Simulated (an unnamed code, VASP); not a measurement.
# Cross-check of BAs between VASP and the unnamed code, part 2 of 2

Wanted: the spread between two codes on one cell, functional and k mesh. The cell is taken from a series of runs on this material, whose earlier steps may have relaxed, scaled, displaced or heated it; both programs get it as it stands.

VASP 6.6.1 and the unnamed code.

So far: The starting structure; VASP: zone-centre phonons, LDA.

**3. The unnamed code: zone-centre phonons, LDA**

Level of this step: the unnamed code beside VASP: Kohn-Sham DFT, plane waves, LDA (unnamed code).

The unnamed code runs on its PAW soft_1 files.

The same cell, functional (in two slightly different forms) and mesh now go to the unnamed code, which takes its cutoff from its data sets.

Input file input.yaml:

```yaml
crystal:
  lattice:
    - [0.0, 2.3658309564, 2.3658309564]
    - [2.3658309564, 0.0, 2.3658309564]
    - [2.3658309564, 2.3658309564, 0.0]
  atoms:
    - { symbol: B, position: [0.0, 0.0, 0.0] }
    - { symbol: As, position: [0.75, 0.75, 0.75] }
kpoints:
  mp_grid: { grid: [12, 12, 12] }
hamiltonian:
  xc: lda
  pseudopotentials: { kind: paw, paw: { folder: soft_1 }, xc_functional: pbe }
scf:
  occupations: { method: fixed }
output:
  eigenvalues: true
phonons:
  method: dfpt
  dielectric: true
  rigid_motions: translations
  raman: true
```

Started as:

```sh
dft run input.yaml --threads 4 --pin off --max-ram 10240MiB --backend cpu --events-out ev --progress --plain --runs-dir out
```

Numbers of over 12 decimals in the logs are rounded to 6 here.

What it wrote:

```text
Engine: dft, x86_64-unknown-linux-gnu
Pseudopotentials: kind: paw
Pseudopotential: B, paw, valence charge 3, recommended cutoff 420 eV (normal), soft_1/B.paw
Pseudopotential: As, paw, valence charge 15, recommended cutoff 420 eV (normal), soft_1/As.paw
Functional definition: SPW92
  exchange = slater_x
  correlation = pw_c
Crystal: 2 atoms, lattice volume = 26.484 Å³
Basis set: ecut = 420 eV, 531 PW (Γ), exchange–correlation on 48×48×48 points (8 copies of the dense FFT grid, shifted against one another)
Bands: 13, of which v1, the nominal top of the filled ones, is band 9 counted from 1 (8 counted from 0)
Symmetry: 24 space group operations
k-points: 280 of 1728 (irreducible under 4 space group operations, time reversal used)
Non-local potential: B, projectors of the file, l = 0: 2, l = 1: 2, l = 2: 1
Non-local potential: As, projectors of the file, l = 0: 2, l = 1: 2, l = 2: 3, l = 3: 1
PAW form: soft (Blöchl's): semilocal exchange-correlation on the pseudo side does not see the compensation charge
PAW frozen core: B, regenerated for the run's functional, and the local potential with it (the file was generated under x = pbe(κ = 0.804, μ = 0.219515), c = pbe(β = 0.066725))
PAW frozen core: As, regenerated for the run's functional, and the local potential with it (the file was generated under x = pbe(κ = 0.804, μ = 0.219515), c = pbe(β = 0.066725))
PAW one-centre angular grid: B, 110 points (default); XC on 64 Gauss nodes
PAW one-centre angular grid: As, 590 points (default); XC on 64 Gauss nodes
Initial density: superposition of atomic densities (chi_scale 0.1, normalization cell, long waves kept (reshape's long-wave potential 0.00 eV rms))
Initial wavefunctions: pseudopotential atomic-orbital guess
Functional: x = slater, c = lda
SCF iter   1: F=—  HF=-4924.241074 eV  |F-HF|=—  |Δ(HF+E_count)|=         —  Δρ=7.89e-2  dr2=2.11e0  ethr=3.10e-3  ⟨swp⟩=4.4  Hψ=18549  notcnv=0  defer=334
preconditioner: auto → none  [insulator: Δε(μ)=1.815 eV  Ē_g=12.667 eV  n_scr=8 (ndim 8)  ℏωp=20.4 eV  f_vac=0.000  ε∞_Penn≈3.6]
SCF iter   2: F=—  HF=-4923.582290 eV  |F-HF|=—  |Δ(HF+E_count)|=   6.59e-1  Δρ=2.52e-2  dr2=1.47e-1  ethr=3.10e-3  ⟨swp⟩=2.3  Hψ=7815  notcnv=0  defer=411
SCF iter   3: F=—  HF=-4923.540017 eV  |F-HF|=—  |Δ(HF+E_count)|=   4.23e-2  Δρ=1.01e-2  dr2=1.85e-2  ethr=8.18e-4  ⟨swp⟩=2.1  Hψ=5176  notcnv=0  defer=525
SCF iter   4: F=—  HF=-4923.536347 eV  |F-HF|=—  |Δ(HF+E_count)|=   3.67e-3  Δρ=3.98e-3  dr2=3.18e-3  ethr=1.03e-4  ⟨swp⟩=2.4  Hψ=6629  notcnv=0  defer=539
SCF iter   5: F=—  HF=-4923.535300 eV  |F-HF|=—  |Δ(HF+E_count)|=   1.05e-3  Δρ=9.16e-4  dr2=1.33e-4  ethr=1.77e-5  ⟨swp⟩=3.2  Hψ=6752  notcnv=0  defer=543
SCF iter   6: F=—  HF=-4923.535284 eV  |F-HF|=—  |Δ(HF+E_count)|=   1.63e-5  Δρ=1.01e-4  dr2=1.30e-6  ethr=7.40e-7  ⟨swp⟩=2.9  Hψ=6730  notcnv=0  defer=538
SCF iter   7: F=—  HF=-4923.535285 eV  |F-HF|=—  |Δ(HF+E_count)|=   3.80e-7  Δρ=5.92e-6  dr2=4.31e-9  ethr=7.24e-9  ⟨swp⟩=2.0  Hψ=4760  notcnv=0
SCF iter   8: F=-4923.535285 eV  HF=-4923.535285 eV  |F-HF|=1.55e-11  |Δ(HF+E_count)|=   1.13e-9  Δρ=3.31e-7  dr2=1.01e-11  ethr=1.00e-12  ⟨swp⟩=6.6  Hψ=25149  notcnv=0
SCF 1 converged in 8 iterations: F = -4923.535285 eV  dr2 = 1.01e-11
  greatest PAW one-centre occupation: 0.999 electrons in one spin orbital (limit 2), on the As atom at site 1 (counted from 0), in its partial waves of l = 2
NSCF: frozen V_eff on 1 k-points
DFPT response loops at Γ: preconditioner auto → none (the input reference at scf.mixing.eps_inf says where Resta's filter doesn't serve); β = 0.50; Broyden in place of MSR1
── the response to a field inside a basis, on 12×12×12 k-points: an SCF that follows is theirs, and a resumed run solves both again ──
Bands: 10, of which v1, the nominal top of the filled ones, is band 9 counted from 1 (8 counted from 0)
k-points: 182
Initial density: handed on by an earlier stage of this run
Initial wavefunctions: pseudopotential atomic-orbital guess (no wavefunctions were taken with the density)
Eigensolver: Dense (182 Hₖ)
SCF iter   1: F=—  HF=-4923.534933 eV  |F-HF|=—  |Δ(HF+E_count)|=         —  Δρ=1.39e-4  dr2=1.23e-6  ethr=1.00e-1
preconditioner: auto → none  [insulator: Δε(μ)=1.215 eV  Ē_g=9.796 eV  n_scr=8 (ndim 8)  ℏωp=20.4 eV  f_vac=0.000  ε∞_Penn≈5.3]
SCF iter   2: F=—  HF=-4923.534933 eV  |F-HF|=—  |Δ(HF+E_count)|=   4.72e-8  Δρ=7.47e-5  dr2=4.11e-7  ethr=6.82e-9
SCF iter   3: F=—  HF=-4923.534933 eV  |F-HF|=—  |Δ(HF+E_count)|=   1.30e-7  Δρ=1.53e-5  dr2=3.69e-8  ethr=2.28e-9
SCF iter   4: F=—  HF=-4923.534933 eV  |F-HF|=—  |Δ(HF+E_count)|=   1.64e-8  Δρ=2.99e-6  dr2=1.62e-9  ethr=2.05e-10
SCF iter   5: F=-4923.534933 eV  HF=-4923.534933 eV  |F-HF|=9.09e-13  |Δ(HF+E_count)|=  2.26e-10  Δρ=6.05e-7  dr2=3.60e-11  ethr=9.00e-12
SCF 1 converged in 5 iterations: F = -4923.534933 eV  dr2 = 3.60e-11
DFPT response loops at Γ: mixed as the last ones told, above
DFPT response loops at Γ: mixed as the last ones told, above
SCF converged after 8 iterations
Free energy (F): -4923.535285 eV
Harris-Foulkes:  -4923.535285 eV  (|F-HF|=1.55e-11)
Internal energy: -4923.535285 eV  (E = F + TS)
E sigma→0 (E₀):  -4923.535285 eV
Fermi energy:    10.861208 eV
--- Per-component energies (eV) ---
  E_band       = -217.346214
  E_kinetic    = 148.586344
  E_local      = -1936.452903  (includes V_loc(G=0)·N_el)
  E_nonlocal   = -380.005329
  E_hartree    = 1093.340102
  E_xc         = -103.483327
  E_vxc        = -113.373433  (∫ρ·V_xc dr)
  E_paw        = -2005.330112  (= ΣΔE_a)
  E_vpaw       = -122.780973  (= ΣTr[D̂ρ^β])
  E_aug_tail   = -0.000004  (compensation charges beyond the density's cutoff)
  E_ewald      = -1742.311119
  E_core_change = 2.121063  (= ΣΔE_core)
  E_smearing   = -0.000000  (= −TS)
  E_closure    = -0.000000  (closes the sum)
  Σ components = -4923.535285   (vs F -4923.535285, Δ=0.00e0)
--- Band table (eV; the first three rows and the last of 280) ---
  k-point 0: bands = [... 5 lower, -4.7898, 10.8612, 10.8612, 10.8612, 14.1508, 14.1508, 14.1508, 15.8722]
  k-point 1: bands = [... 5 lower, -4.6732, 9.8150, 10.6356, 10.6356, 14.3291, 14.4468, 14.4468, 16.4569]
  k-point 2: bands = [... 5 lower, -4.3270, 7.8675, 10.1604, 10.1604, 14.2543, 15.0589, 15.0589, 17.7116]
  k-point 279: bands = [... 5 lower, -0.3559, 2.8085, 5.1897, 5.4934, 16.0706, 16.8735, 17.6338, 18.0903]
--- Phonons (Γ-DFPT): 2 representative perturbations + reference, on 280 of 1728 k-points (Σ response iterations 6) ---
  k mesh reduced under 4 symmetry operations, with k and −k counted as one. Each operation leaves every solved perturbation unchanged. A smaller set is not considered because the run solves the response to a homogeneous field
  ASR residual: 2.651e-4 → 0.000e0 eV/Å²; symmetrization residual: 7.072e-7 eV/Å²
  ASR residual per site (eV/Å²): 1.04e-4 2.65e-4
  Γ frequencies (cm⁻¹): 0.00 0.00 0.00 699.93 699.93 699.93
  ε∞ (high-frequency dielectric tensor):
        9.657794    -0.000000    -0.000000
       -0.000000     9.657794     0.000000
       -0.000000     0.000000     9.657794
  ε⁰ (static dielectric tensor: ions relaxed, cell fixed):
        9.774434    -0.000000    -0.000000
       -0.000000     9.774434     0.000000
       -0.000000     0.000000     9.774434
  ε⁰ − ε∞ (ionic part):
        0.116640    -0.000000    -0.000000
       -0.000000     0.116640     0.000000
       -0.000000     0.000000     0.116640
  softest optical mode at Γ: 699.93 cm⁻¹; the repairs (sum rule, projections) moved no ω² at Γ by more than (1.65 cm⁻¹)²
  Born effective charges Z* (e; rows j = field, columns β = displacement):
    site 0:
        -0.53902    0.00000    0.00000
        -0.00000   -0.53902   -0.00000
        -0.00000   -0.00000   -0.53902
    site 1:
         0.53902   -0.00000   -0.00000
         0.00000    0.53902    0.00000
         0.00000    0.00000    0.53902
  Z* charge neutrality: 3.378e-4 e pre-enforcement
  solved inside a basis spanned on kpoints, on 12×12×12 k-points transformed towards the longest dipole: ε∞ is read to err by 2.7e-2, Z* by 1.6e-2 e (field_mesh: kpoints solves on kpoints); Z* is corrected for what the basis lacks
  Raman tensors (in the event stream and the table raman_tensors.tsv): an entry may err by 4.2e-3 Å², one of the second-order susceptibility by 1.1e-2 pm/V (basis, points and sum rule); their sum over the sites missed zero by 2.707e-5 Å² ahead of its enforcement
  optical modes at Γ without the LO–TO term, one row a degenerate level:
      ω (cm⁻¹)  modes    IR ((D/Å)²/amu)  static Raman (Å⁴/amu)  depolarisation
        699.93      3             2.1286              1291.4836           0.750
  optical modes at Γ + LO–TO along q̂ = [1.0000, 0.0000, 0.0000]:
      ω (cm⁻¹)  modes    IR ((D/Å)²/amu)  static Raman (Å⁴/amu)  depolarisation
        699.93      2             1.4191               860.9891           0.750
        704.14      1             0.7095               462.6270           0.750
  optical modes at Γ + LO–TO along q̂ = [0.0000, 1.0000, 0.0000]:
      ω (cm⁻¹)  modes    IR ((D/Å)²/amu)  static Raman (Å⁴/amu)  depolarisation
        699.93      2             1.4191               860.9891           0.750
        704.14      1             0.7095               462.6270           0.750
  optical modes at Γ + LO–TO along q̂ = [0.0000, 0.0000, 1.0000]:
      ω (cm⁻¹)  modes    IR ((D/Å)²/amu)  static Raman (Å⁴/amu)  depolarisation
        699.93      2             1.4191               860.9891           0.750
        704.14      1             0.7095               462.6270           0.750
```

The job ended after 41 s (4 threads of Intel Xeon Platinum 8581C at 2.30GHz (Emerald Rapids), shared host; peak memory 1.1 GiB).

In the SCF lines HF is the Harris–Foulkes energy and dr2 the Hartree energy of the density residual, in eV; the loop may stop once dr2 is under the threshold and the program's other checks hold. Hψ counts applications of the Hamiltonian.

**4. Side by side**

Known differences besides the potentials themselves: the two LDA forms differ slightly; fixed occupations in the unnamed code, narrow Gaussian smearing in VASP; VASP's response is taken on the typed mesh, the unnamed code refines its own for the field response alone; the data sets hold 18 valence electrons in the unnamed code (on its PAW soft_1 files) and 8 in VASP; the cutoff is 420 eV in the unnamed code and 500 eV in VASP; VASP's log shows a relativistic correction to its local exchange, the unnamed code's none. Total energies have different zeros and are not compared.

The two programs side by side:

```
                                     quantity  unnamed  VASP  difference
                                        ε∞ xx    9.66   9.65     +0.09 %
                                        ε∞ yy    9.66   9.65     +0.09 %
                                        ε∞ zz    9.66   9.65     +0.09 %
 Born charge of B1 (mean of the diagonal) (e)   -0.54  -0.58       +0.04
Born charge of As2 (mean of the diagonal) (e)    0.54   0.58       -0.04
                   optical mode 1 to 3 (cm⁻¹)   699.9  705.1     -0.73 %
```

Modes are paired by rising frequency, not by their patterns, so a pair may set unlike modes beside each other; they are those without the splitting of longitudinal modes.

**5. Outcome**

| Item | Value |
| --- | --- |
| r.m.s. difference of the optical zone-centre modes, each program's sorted by frequency (zone-centre phonons, LDA) | 5.1 cm⁻¹ |
| difference in optical mode 1 to 3 (zone-centre phonons, LDA) | -0.7 % |

In words: The r.m.s. difference of the optical zone-centre modes, each program's sorted by frequency is 5.1 cm⁻¹ (zone-centre phonons, LDA). The data sets hold unlike numbers of valence electrons (18 in the unnamed code and 8 in VASP), so part of the differences may come from the potentials. Among the rows given in per cent, the largest difference of the zone-centre phonons, LDA pair is in optical mode 1 to 3, -0.7 %. How closely two codes agree says nothing of how well the functional describes the real material.

[Lines on the potential files, build, host, timing and source positions are cut from VASP's logs without a mark.]

[Logs are printed without paths, hosts, clocks, repeated set-up lines and the standing remarks that a program may print on its own settings, such as how far it seeks lower states.]

[Hosts, paths, dates, database ids (printed as entryN), source tags and the programs' standing remarks are cut or masked in the printed files.]

[VASP runs that did not converge can be left out without a line of their own.]
